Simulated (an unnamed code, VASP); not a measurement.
**Cross-check of Rb2Te between VASP and the unnamed code**

Wanted: the spread between two codes on one cell, functional and k mesh. The cell is taken from a series of VASP runs on this material, whose earlier steps may have relaxed, scaled or displaced it; both programs get it as it stands.

Method: plane waves, with VASP 6.6.1 beside it; zone-centre phonons at LDA, in the unnamed code.

## 1. The structure

It takes space group Fm-3m (No. 225, cubic). Conventional cell: a = 8.562 Å, b = 8.562 Å, c = 8.562 Å, α = 90.00°, β = 90.00°, γ = 90.00°. Nearest to Rb lie 4 Te at 3.71 Å. Nearest to Te lie 8 Rb at 3.71 Å. Farther neighbours and most contacts between anions are not listed.

## 2. The unnamed code: zone-centre phonons, LDA

The unnamed code runs on its default PAW (the set named soft_2) files.

Second derivatives magnify differences that forces hide, and they need a tight electronic threshold.

The input, input.yaml:

```yaml
crystal:
  lattice:
    - [0.0, 4.281104, 4.281104]
    - [4.281104, 0.0, 4.281104]
    - [4.281104, 4.281104, 0.0]
  atoms:
    - { symbol: Rb, position: [0.25, 0.25, 0.25] }
    - { symbol: Rb, position: [0.75, 0.75, 0.75] }
    - { symbol: Te, position: [0.0, 0.0, 0.0] }
hamiltonian:
  xc: lda
  pseudopotentials: { kind: paw }
kpoints:
  mp_grid: { grid: [8, 8, 8] }
scf:
  occupations: { method: fixed }
phonons:
  method: dfpt
  qpoints: [[0, 0, 0]]
  dielectric: true
  rigid_motions: translations
```

Launch:

```console
dft run input.yaml --threads 4 --pin off --max-ram 9216MiB --backend cpu --events-out ev --progress --plain --runs-dir out
```

Numbers of over 12 decimals in the logs are rounded to 6 here.

Output:

```text
Engine: dft, aarch64-unknown-linux-gnu
Pseudopotentials: kind: paw
Pseudopotential: Rb, paw, valence charge 9, recommended cutoff 420 eV (normal), Rb.paw
Pseudopotential: Te, paw, valence charge 16, recommended cutoff 420 eV (normal), Te.paw
Functional definition: SPW92
  exchange = slater_x
  correlation = pw_c
Crystal: 3 atoms, lattice volume = 156.927 Å³
Basis set: ecut = 420 eV, 3119 PW (Γ), exchange–correlation on 90×90×90 points (8 copies of the dense FFT grid, shifted against one another)
Bands: 21, of which v1, the nominal top of the filled ones, is band 17 counted from 1 (16 counted from 0)
Symmetry: 48 space group operations
k-points: 95 of 512 (irreducible under 4 space group operations, time reversal used)
Non-local potential: Rb, projectors of the file, l = 0: 3, l = 1: 2, l = 2: 2
Non-local potential: Te, projectors of the file, l = 0: 2, l = 1: 2, l = 2: 2, l = 3: 2
PAW form: soft (Blöchl's): semilocal exchange-correlation on the pseudo side does not see the compensation charge
PAW frozen core: Rb, regenerated for the run's functional, and the local potential with it (the file was generated under x = pbe(κ = 0.804, μ = 0.219515), c = pbe(β = 0.066725))
PAW frozen core: Te, regenerated for the run's functional, and the local potential with it (the file was generated under x = pbe(κ = 0.804, μ = 0.219515), c = pbe(β = 0.066725))
PAW one-centre angular grid: Rb, 110 points (default); XC on 64 Gauss nodes
PAW one-centre angular grid: Te, 590 points (default); XC on 64 Gauss nodes
Initial density: superposition of atomic densities (neutral atoms: chi_scale 0, normalization atom), corrected by the library's trained network
Initial wavefunctions: pseudopotential atomic-orbital guess
Functional: x = slater, c = lda
SCF iter   1: F=—  HF=-13171.700910 eV  |F-HF|=—  |Δ(HF+E_count)|=         —  Δρ=3.67e-3  dr2=1.24e-2  ethr=1.77e-3  ⟨swp⟩=5.9  Hψ=8385  notcnv=0  defer=160
preconditioner: auto → Resta (q_TF=auto, 2.114 Å⁻¹)  ε∞=2.3  [insulator: Δε(μ)=1.619 eV  Ē_g=11.419 eV  n_scr=26 (ndim 8)  ℏωp=13.3 eV  f_vac=0.189  ε∞_Penn≈2.3]
SCF iter   2: F=—  HF=-13171.698864 eV  |F-HF|=—  |Δ(HF+E_count)|=   2.05e-3  Δρ=1.89e-3  dr2=3.12e-3  ethr=3.63e-5  ⟨swp⟩=2.9  Hψ=4434  notcnv=0  defer=177
SCF iter   3: F=—  HF=-13171.698587 eV  |F-HF|=—  |Δ(HF+E_count)|=   2.78e-4  Δρ=3.17e-4  dr2=2.95e-4  ethr=9.19e-6  ⟨swp⟩=2.0  Hψ=2156  notcnv=0  defer=183
SCF iter   4: F=—  HF=-13171.698565 eV  |F-HF|=—  |Δ(HF+E_count)|=   2.17e-5  Δρ=7.10e-5  dr2=1.35e-5  ethr=8.68e-7  ⟨swp⟩=2.1  Hψ=2391  notcnv=0  defer=163
SCF iter   5: F=—  HF=-13171.698570 eV  |F-HF|=—  |Δ(HF+E_count)|=   4.90e-6  Δρ=1.52e-5  dr2=8.33e-7  ethr=3.98e-8  ⟨swp⟩=2.9  Hψ=3134  notcnv=0  defer=55
SCF iter   6: F=—  HF=-13171.698623 eV  |F-HF|=—  |Δ(HF+E_count)|=   5.33e-5  Δρ=5.36e-6  dr2=5.26e-8  ethr=2.45e-9  ⟨swp⟩=2.9  Hψ=3145  notcnv=0  defer=10
SCF iter   7: F=—  HF=-13171.698623 eV  |F-HF|=—  |Δ(HF+E_count)|=   2.21e-8  Δρ=9.86e-7  dr2=2.59e-9  ethr=1.55e-10  ⟨swp⟩=2.7  Hψ=3591  notcnv=0  defer=10
SCF iter   8: F=-13171.698623 eV  HF=-13171.698623 eV  |F-HF|=1.82e-11  |Δ(HF+E_count)|=   4.60e-9  Δρ=3.03e-7  dr2=9.19e-11  ethr=1.00e-12  ⟨swp⟩=9.1  Hψ=15629  notcnv=0
SCF 1 converged in 8 iterations: F = -13171.698623 eV  dr2 = 9.19e-11
  greatest PAW one-centre occupation: 0.999 electrons in one spin orbital (limit 2), on the Te atom at site 2 (counted from 0), in its partial waves of l = 2
DFPT response loops at Γ: preconditioner auto → none (the input reference at scf.mixing.eps_inf says where Resta's filter doesn't serve); β = 0.50; Broyden in place of MSR1
── the response to a field inside a basis, on 8×8×8 k-points: an SCF that follows is theirs, and a resumed run solves both again ──
Bands: 18, of which v1, the nominal top of the filled ones, is band 17 counted from 1 (16 counted from 0)
k-points: 60 of 512 (irreducible under 12 space group operations)
Initial density: handed on by an earlier stage of this run
Initial wavefunctions: pseudopotential atomic-orbital guess (no wavefunctions were taken with the density)
Eigensolver: Dense (60 Hₖ)
SCF iter   1: F=—  HF=-13171.695411 eV  |F-HF|=—  |Δ(HF+E_count)|=         —  Δρ=5.88e-5  dr2=9.68e-7  ethr=1.00e-1
preconditioner: auto → Resta (q_TF=auto, 2.114 Å⁻¹)  ε∞=2.6  [insulator: Δε(μ)=1.734 eV  Ē_g=10.324 eV  n_scr=26 (ndim 8)  ℏωp=13.3 eV  f_vac=0.178  ε∞_Penn≈2.6]
SCF iter   2: F=—  HF=-13171.695410 eV  |F-HF|=—  |Δ(HF+E_count)|=   5.04e-7  Δρ=2.92e-5  dr2=3.10e-7  ethr=2.85e-9
SCF iter   3: F=-13171.695410 eV  HF=-13171.695410 eV  |F-HF|=6.85e-9  |Δ(HF+E_count)|=   1.53e-8  Δρ=4.87e-6  dr2=2.13e-8  ethr=9.11e-10
SCF 1 converged in 3 iterations: F = -13171.695410 eV  dr2 = 2.13e-8
DFPT response loops at Γ: mixed as the last ones told, above
SCF converged after 8 iterations
Free energy (F): -13171.698623 eV
Harris-Foulkes:  -13171.698623 eV  (|F-HF|=1.82e-11)
Internal energy: -13171.698623 eV  (E = F + TS)
E sigma→0 (E₀):  -13171.698623 eV
Fermi energy:    2.493176 eV
--- Per-component energies (eV) ---
  E_band       = -507.628524
  E_kinetic    = 567.189510
  E_local      = -3120.825948  (includes V_loc(G=0)·N_el)
  E_nonlocal   = 50.556553
  E_hartree    = 1418.162106
  E_xc         = -381.677294
  E_vxc        = -377.290112  (∫ρ·V_xc dr)
  E_paw        = -9557.929919  (= ΣΔE_a)
  E_vpaw       = -463.582319  (= ΣTr[D̂ρ^β])
  E_aug_tail   = -0.000225  (compensation charges beyond the density's cutoff)
  E_ewald      = -2148.394585
  E_core_change = 1.221180  (= ΣΔE_core)
  E_smearing   = -0.000000  (= −TS)
  E_closure    = -0.000000  (closes the sum)
  Σ components = -13171.698623   (vs F -13171.698623, Δ=0.00e0)
--- Band table (eV; the first three rows and the last of 95) ---
  k-point 0: bands = [... 13 lower, -6.1520, 2.2893, 2.2893, 2.2893, 4.1413, 6.7444, 6.7444, 8.6935]
  k-point 1: bands = [... 13 lower, -6.1201, 2.1717, 2.3073, 2.3073, 4.4500, 6.7652, 6.7652, 8.3008]
  k-point 2: bands = [... 13 lower, -6.0478, 1.9942, 2.3514, 2.3514, 5.1084, 6.8427, 6.8427, 7.6166]
  k-point 94: bands = [... 13 lower, -5.9116, 2.0721, 2.0721, 2.4831, 5.5035, 6.8752, 6.8752, 7.7540]
--- Phonons (Γ-DFPT): 2 representative perturbations + reference, on 95 of 512 k-points (Σ response iterations 6) ---
  k mesh reduced under 4 symmetry operations, with k and −k counted as one. Each operation leaves every solved perturbation unchanged. A smaller set is not considered because the run solves the response to a homogeneous field
  ASR residual: 1.325e-3 → 0.000e0 eV/Å²; symmetrization residual: 2.080e-5 eV/Å²
  ASR residual per site (eV/Å²): 5.11e-4 5.11e-4 1.32e-3
  Γ frequencies (cm⁻¹): 0.00 0.00 0.00 65.03 65.03 65.03 72.56 72.56 72.56
  ε∞ (high-frequency dielectric tensor):
        3.577439    -0.000000    -0.000000
       -0.000000     3.577439    -0.000000
       -0.000000    -0.000000     3.577439
  ε⁰ (static dielectric tensor: ions relaxed, cell fixed):
        6.706698     0.000000    -0.000000
        0.000000     6.706698     0.000000
       -0.000000     0.000000     6.706698
  ε⁰ − ε∞ (ionic part):
        3.129260     0.000000    -0.000000
        0.000000     3.129260     0.000000
       -0.000000     0.000000     3.129260
  softest optical mode at Γ: 65.03 cm⁻¹; the repairs (sum rule, projections) moved no ω² at Γ by more than (1.85 cm⁻¹)²
  Born effective charges Z* (e; rows j = field, columns β = displacement):
    site 0:
         0.97963    0.00000   -0.00000
        -0.00000    0.97963   -0.00000
        -0.00000    0.00000    0.97963
    site 1:
         0.97963    0.00000    0.00000
        -0.00000    0.97963   -0.00000
         0.00000   -0.00000    0.97963
    site 2:
        -1.95926   -0.00000   -0.00000
         0.00000   -1.95926    0.00000
        -0.00000   -0.00000   -1.95926
  Z* charge neutrality: 6.647e-4 e pre-enforcement
  solved inside a basis spanned on kpoints, on 8×8×8 k-points, its susceptibility summed on 12×12×12: ε∞ is read to err by 8.6e-3, Z* by 1.7e-2 e (field_mesh: kpoints solves on kpoints); Z* is corrected for what the basis lacks
  optical modes at Γ without the LO–TO term, one row a degenerate level:
      ω (cm⁻¹)  modes    IR ((D/Å)²/amu)
         65.03      3             0.0000
         72.56      3             3.6365
  optical modes at Γ + LO–TO along q̂ = [1.0000, 0.0000, 0.0000]:
      ω (cm⁻¹)  modes    IR ((D/Å)²/amu)
         65.03      3             0.0000
         72.56      2             2.4243
         99.35      1             1.2122
  optical modes at Γ + LO–TO along q̂ = [0.0000, 1.0000, 0.0000]:
      ω (cm⁻¹)  modes    IR ((D/Å)²/amu)
         65.03      3             0.0000
         72.56      2             2.4243
         99.35      1             1.2122
  optical modes at Γ + LO–TO along q̂ = [0.0000, 0.0000, 1.0000]:
      ω (cm⁻¹)  modes    IR ((D/Å)²/amu)
         65.03      3             0.0000
         72.56      2             2.4243
         99.35      1             1.2122
--- Phonons (arbitrary-q DFPT): 1 explicit q-point ---
  q = [0, 0, 0] (of the zone-centre solve; hermiticity 2.90e-5, symmetrization 2.09e-7): -0.00 -0.00 -0.00 65.03 65.03 65.03 72.56 72.56 72.56
  sum rule: each row above includes the acoustic sum rule's correction from the zone centre's row sums; it moved no ω² by more than (1.68 cm⁻¹)²
```

It took 66 s on 4 threads of Arm Neoverse V1, shared host; peak memory 1.5 GiB.

[end of part 1 of 3]

[Lines on the potential files, build, host, timing and source positions are cut from VASP's logs without a mark.]

[Logs are printed without paths, hosts, clocks, repeated set-up lines and the standing remarks that a program may print on its own settings, such as how far it seeks lower states.]

[Hosts, paths, dates, database ids (printed as entryN), source tags and the programs' standing remarks are cut or masked in the printed files.]
